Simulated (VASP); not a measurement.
# BaAs2Ru2 (I4/mmm) in VASP: relaxation of cell and atoms with r2SCAN+rVV10

Aim: the relaxation of cell and atoms of BaAs2Ru2 with r2SCAN+rVV10.

Everything below comes from runs of VASP 6.6.1. Logs are shortened: lines on timing, memory, paths and dates and some standing lists are left out, and cuts for length are marked.

**1. The cell of the first run**

Symmetry: I4/mmm, No. 139, tetragonal system. The conventional cell has a = 4.171 Å, b = 4.171 Å, c = 12.425 Å, α = 90.00°, β = 90.00°, γ = 90.00°. Within 4.6 Å of Ba (site symmetry 4/mmm) lie 10 As at 3.50 to 4.33 Å and 8 Ru at 3.74 Å and 4 Ba at 4.17 Å. Within 3.2 Å of As (site symmetry 4mm) lie 4 Ru at 2.42 Å. Ru (site symmetry -4m2) has 4 As at 2.42 Å and 4 Ru at 2.95 Å within 3.2 Å.

**2. Relaxation of cell and atoms, r2SCAN+rVV10**

POSCAR

```
BaAs2Ru2
1.0
   -2.0856048413      2.0856048413      6.2124597899
    2.0856048413     -2.0856048413      6.2124597899
    2.0856048413      2.0856048413     -6.2124597899
Ba As Ru
1 2 2
Direct
    0.0000000000      0.0000000000      0.0000000000
    0.6513672600      0.6513672600      0.0000000000
    0.3486327400      0.3486327400      0.0000000000
    0.7500000000      0.2500000000      0.5000000000
    0.2500000000      0.7500000000      0.5000000000
```

INCAR.step1

```
SYSTEM = BaAs2Ru2
  PREC = Accurate
  ENCUT = 600
  ISMEAR = 0
  SIGMA = 0.1
  LREAL = .FALSE.
  LASPH = .TRUE.
  NELM = 80
  GGA = PE
  ALGO = Normal
  EDIFF = 1E-4
  LWAVE = .TRUE.
  LCHARG = .FALSE.
  KPAR = 4
```

INCAR.step2

```
SYSTEM = BaAs2Ru2
  PREC = Accurate
  ENCUT = 600
  EDIFF = 1E-6
  ISMEAR = 0
  SIGMA = 0.1
  LREAL = .FALSE.
  LASPH = .TRUE.
  NELM = 80
  ALGO = Normal
  ISIF = 3
  LWAVE = .FALSE.
  LCHARG = .FALSE.
  METAGGA = R2SCAN
  LMIXTAU = .TRUE.
  LUSE_VDW = .TRUE.
  IVDW_NL = 2
  BPARAM = 11.95
  CPARAM = 0.0093
  IBRION = 2
  NSW = 80
  EDIFFG = -0.005
  ISTART = 1
  KPAR = 4
```

KPOINTS

```
Automatic mesh
0
G
  10 10 10
  0 0 0
```

Potentials or basis: VASP PAW PBE potentials, release 64 (Ba_sv, As, Ru_pv).

Launch:

```console
$ cat potpaw_PBE.64/Ba_sv/POTCAR potpaw_PBE.64/As/POTCAR potpaw_PBE.64/Ru_pv/POTCAR > POTCAR
$ cp INCAR.step1 INCAR
$ mpirun -np 4 vasp_std > vasp.out
$ cp INCAR.step2 INCAR
$ mpirun -np 4 vasp_std > vasp.out
```

OUTCAR:

```text
SYSTEM = BaAs2Ru2
   PREC = Accurate
   ENCUT = 600
   EDIFF = 1E-6
   ISMEAR = 0
   LREAL = .FALSE.
   LASPH = .TRUE.
   NELM = 80
   ISIF = 3
   METAGGA = R2SCAN
   IVDW_NL = 2
   BPARAM = 11.95
   IBRION = 2
   NSW = 80
   EDIFFG = -0.005
   ISTART = 1

 ion  position               nearest neighbor table
   1  0.000  0.000  0.000-   3 3.50   2 3.50   2 3.50   2 3.50   3 3.50   3 3.50   2 3.50   3 3.50
                             5 3.74   4 3.74   5 3.74   4 3.74   4 3.74   4 3.74   5 3.74   5 3.74
   2  0.651  0.651  0.000-   4 2.42   5 2.42   5 2.42   4 2.42   1 3.50   1 3.50   1 3.50   1 3.50

   3  0.349  0.349  0.000-   4 2.42   5 2.42   5 2.42   4 2.42   1 3.50   1 3.50   1 3.50   1 3.50

   4  0.750  0.250  0.500-   2 2.42   3 2.42   3 2.42   2 2.42   5 2.95   5 2.95   5 2.95   5 2.95
                             1 3.74   1 3.74   1 3.74   1 3.74
   5  0.250  0.750  0.500-   2 2.42   3 2.42   3 2.42   2 2.42   4 2.95   4 2.95   4 2.95   4 2.95
                             1 3.74   1 3.74   1 3.74   1 3.74

  LATTYP: Found a body centered tetragonal cell.
 ALAT       =     4.1712096826
 C/A-ratio  =     2.9787329157

  Lattice vectors:

 A1 = (  -2.0856048413,   2.0856048413,   6.2124597899)
 A2 = (   2.0856048413,  -2.0856048413,   6.2124597899)
 A3 = (   2.0856048413,   2.0856048413,  -6.2124597899)

Analysis of symmetry for initial positions (statically):
=====================================================================
 Subroutine PRICEL returns:
 Original cell was already a primitive cell.

 Routine SETGRP: Setting up the symmetry group for a
 body centered tetragonal supercell.

 Subroutine GETGRP returns: Found 16 space group operations
 (whereof 16 operations were pure point group operations)
 out of a pool of 16 trial point group operations.

The static configuration has the point symmetry D_4h.

Analysis of symmetry for dynamics (positions and initial velocities):
=====================================================================
 Subroutine PRICEL returns:
 Original cell was already a primitive cell.

 Routine SETGRP: Setting up the symmetry group for a
 body centered tetragonal supercell.

 Subroutine GETGRP returns: Found 16 space group operations
 (whereof 16 operations were pure point group operations)
 out of a pool of 16 trial point group operations.

The dynamic configuration has the point symmetry D_4h.

 Subroutine INISYM returns: Found 16 space group operations
 (whereof 16 operations are pure point group operations),
 and found     1 'primitive' translations
[... 110 lines left out ...]
   TEBEG  =    0.0;   TEEND  =   0.0 temperature during run
   PSTRESS=    0.0 pullay stress
   NELECT =      48.0000    total number of electrons
   NUPDOWN=      -1.0000    fix difference up-down
   EMIN   =  10.00;   EMAX   =-10.00  energy-range for DOS
   EFERMI =   0.00;   METHOD = LEGACY
   ISMEAR =     0;   SIGMA  =   0.10  broadening in eV -4-tet -1-fermi 0-gaus
   EFERMI_NEDOS =   21; number of points for ismear=-14 and -15
   IALGO  =     38    algorithm
   IMIX   =      4    mixing-type and parameters
     AMIX     =   0.40;   BMIX     =  1.00
     AMIX_MAG =   1.60;   BMIX_MAG =  1.00
  volume/ion in A,a.u.               =      21.62       145.89
  Fermi-wavevector in a.u.,A,eV,Ry     =   1.248991  2.360251 21.224802  1.559979
  Thomas-Fermi vector in A             =   2.383052
   LORBIT       =      0    0 simple, 1 ext, 2 COOP (PROOUT), +10 PAW based schemes
   METAGGA = R2SCAN    functional components
   LHFCALC =     F    Hartree Fock is set to
   AEXX    =    0.0000 exact exchange contribution
   IVDW_NL    =     2    kernel type
   BPARAM     =11.9500
   IVDW    =     0    specifies the selected vdW correction
   LEPSILON=     F    determine dielectric tensor
   LRPA    =     F    only Hartree local field effects (RPA)
 conjugate gradient relaxation of ions
 non-spin polarized calculation
 Gauss-broadening in eV      SIGMA  =   0.10
  energy-cutoff  :      600.00
  volume of cell :      108.09
 maximum number of plane-waves:      3653
   NGX = 27   NGY = 27   NGZ = 27

--------------------------------------- Ionic step        1  -------------------------------------------

 number of electron      47.9999999 magnetization

 Free energy of the ion-electron system (eV)
  ---------------------------------------------------
  ext. energy  EPLUGINS =         0.00000000
  ---------------------------------------------------
  free energy    TOTEN  =      -109.70316831 eV

  energy without entropy =     -109.69548879  energy(sigma->0) =     -109.69932855

------------------------ aborting loop because EDIFF is reached ----------------------------------------

  FORCE on cell =-STRESS in cart. coord.  units (eV):
  Direction    XX          YY          ZZ          XY          YZ          ZX
  --------------------------------------------------------------------------------------
  -------------------------------------------------------------------------------------
  Total       -0.6814008     -0.6814008     -0.5652435      0.0000000      0.0000000      0.0000000
  in kB      -10.1000984    -10.1000984     -8.3783508      0.0000000      0.0000000      0.0000000
  external PRESSURE =      -9.5261825 kB  Pullay stress =       0.0000000 kB
[... 299 lines left out ...]
--------------------------------------- Ionic step        9  -------------------------------------------

 number of electron      48.0000001 magnetization

 Free energy of the ion-electron system (eV)
  ---------------------------------------------------
  ext. energy  EPLUGINS =         0.00000000
  ---------------------------------------------------
  free energy    TOTEN  =      -109.70741239 eV

  energy without entropy =     -109.69995360  energy(sigma->0) =     -109.70368299

 E-fermi :   6.5426     XC(G=0): -11.4260

 val. band max:        6.5303137532   @ k =  -0.2000  -0.3000   0.2000
 cond. band min:       6.5623218170   @ k =  -0.3000  -0.4000   0.2000
 fundamental gap:      0.0320080638
 Fermi energy:         6.5425647362

 k-point     1 :       0.0000    0.0000    0.0000
  band No.  band energies     occupation
      1     -37.3230      2.00000
      2     -37.3230      2.00000
      3     -37.0875      2.00000
      4     -37.0875      2.00000
      5     -37.0303      2.00000
      6     -36.9665      2.00000
[... 733 lines left out ...]
     27       8.2217      0.00000
     28       8.3346      0.00000

 [... further k-points ...]

------------------------ aborting loop because EDIFF is reached ----------------------------------------

  FORCE on cell =-STRESS in cart. coord.  units (eV):
  Direction    XX          YY          ZZ          XY          YZ          ZX
  --------------------------------------------------------------------------------------
  -------------------------------------------------------------------------------------
  Total        0.0010098      0.0010098      0.0033903      0.0000000     -0.0000000      0.0000000
  in kB        0.0151494      0.0151494      0.0508630      0.0000000     -0.0000000      0.0000000
  external PRESSURE =       0.0270539 kB  Pullay stress =       0.0000000 kB
[... 20 lines left out ...]
  FREE ENERGIE OF THE ION-ELECTRON SYSTEM (eV)
  ---------------------------------------------------
  free  energy   TOTEN  =      -109.7074123882 eV

  energy  without entropy=     -109.6999535964  energy(sigma->0) =     -109.70368299

 reached required accuracy - stopping structural energy minimisation
```

OUTCAR.step1:

```text
SYSTEM = BaAs2Ru2
   PREC = Accurate
   ENCUT = 600
   ISMEAR = 0
   LREAL = .FALSE.
   LASPH = .TRUE.
   NELM = 80
[... 981 lines left out ...]
      0.00000      0.00000      4.33173         0.000000      0.000000      0.388732
      0.00000      2.08560      3.10623         0.000000      0.000000      0.000000
      2.08560      0.00000      3.10623         0.000000      0.000000      0.000000
 -----------------------------------------------------------------------------------
    total drift:                               -0.000000     -0.000000      0.000000

  FREE ENERGIE OF THE ION-ELECTRON SYSTEM (eV)
  ---------------------------------------------------
  free  energy   TOTEN  =       -33.0651270299 eV

  energy  without entropy=      -33.0571123057  energy(sigma->0) =      -33.06111967
```

Run time: 68 min. Hardware: 4 MPI ranks of AMD EPYC 9R45 (Zen 5), shared host; peak memory 1.4 GiB.

Results:

| Item | Value |
| --- | --- |
| Free energy | -109.7074 eV |
| Relaxed volume | 21.36 Å³/atom |
| Relaxed cell | a = 6.839 Å, b = 6.839 Å, c = 6.839 Å, α = 144.59°, β = 144.59°, γ = 50.94° |
| Space group after relaxing (to 0.1 Å) | I4/mmm (No. 139) |
| Energy gained by relaxing | 0.8 meV/atom |
| Ionic steps | 9 |
| Pressure after relaxing | 0.0 GPa |
| Band gap on the k mesh | zero (bands 24 and 25 overlap by 1.15 eV) |

Forces in eV/Å, atoms in the order of the input:
```
Ba   0.000  0.000  0.000
As   0.000  0.000 -0.002
As   0.000  0.000  0.002
Ru   0.000  0.000  0.000
Ru   0.000  0.000  0.000
```

The path:
```
step  energy change (eV)  largest force (eV/Å)  pressure (GPa)  volume (Å³)
   1              0.0000                0.0348           -0.95       108.09
   2              0.0018                0.2514            1.35       106.09
   3             -0.0027                0.1280            0.03       107.21
   4             -0.0038                0.0626            0.02       107.02
   5             -0.0042                0.0029            0.01       106.83
   6             -0.0042                0.0041           -0.03       106.84
   7             -0.0042                0.0053           -0.06       106.85
   8             -0.0042                0.0065            0.03       106.77
   9             -0.0042                0.0025            0.00       106.79
```

Final structure:
```xyz
5
Lattice="-2.0795 2.0795 6.1740 2.0795 -2.0795 6.1740 2.0795 2.0795 -6.1740" Properties=species:S:1:pos:R:3 pbc="T T T"
Ba    0.0000    0.0000    0.0000
As    0.0000    0.0000    8.0312
As    0.0000    0.0000    4.3168
Ru    0.0000    2.0795    3.0870
Ru    2.0795    0.0000    3.0870
```

Levels at points of the mesh, in eV from the Fermi level:
```csv
k point,band 22,band 23,band 24,band 25,band 26,band 27
"(0.00, 0.00, 0.00)",-0.25,-0.05,-0.05,0.54,1.33,2.83
"(0.50, 0.00, 0.00)",-1.83,-1.22,-1.02,1.25,1.37,2.10
"(0.50, 0.50, 0.00)",-1.28,-1.05,-0.65,-0.64,-0.30,1.55
"(0.50, 0.50, 0.50)",-0.15,0.35,0.35,0.59,1.33,1.74
```

Caveat: the PAW data sets were made with another functional, which shifts forces and pressure a little; spin-orbit coupling is left out, which moves the levels of the heavy elements.

The gap in the log of VASP goes by the Fermi energy; the results here count the filled bands.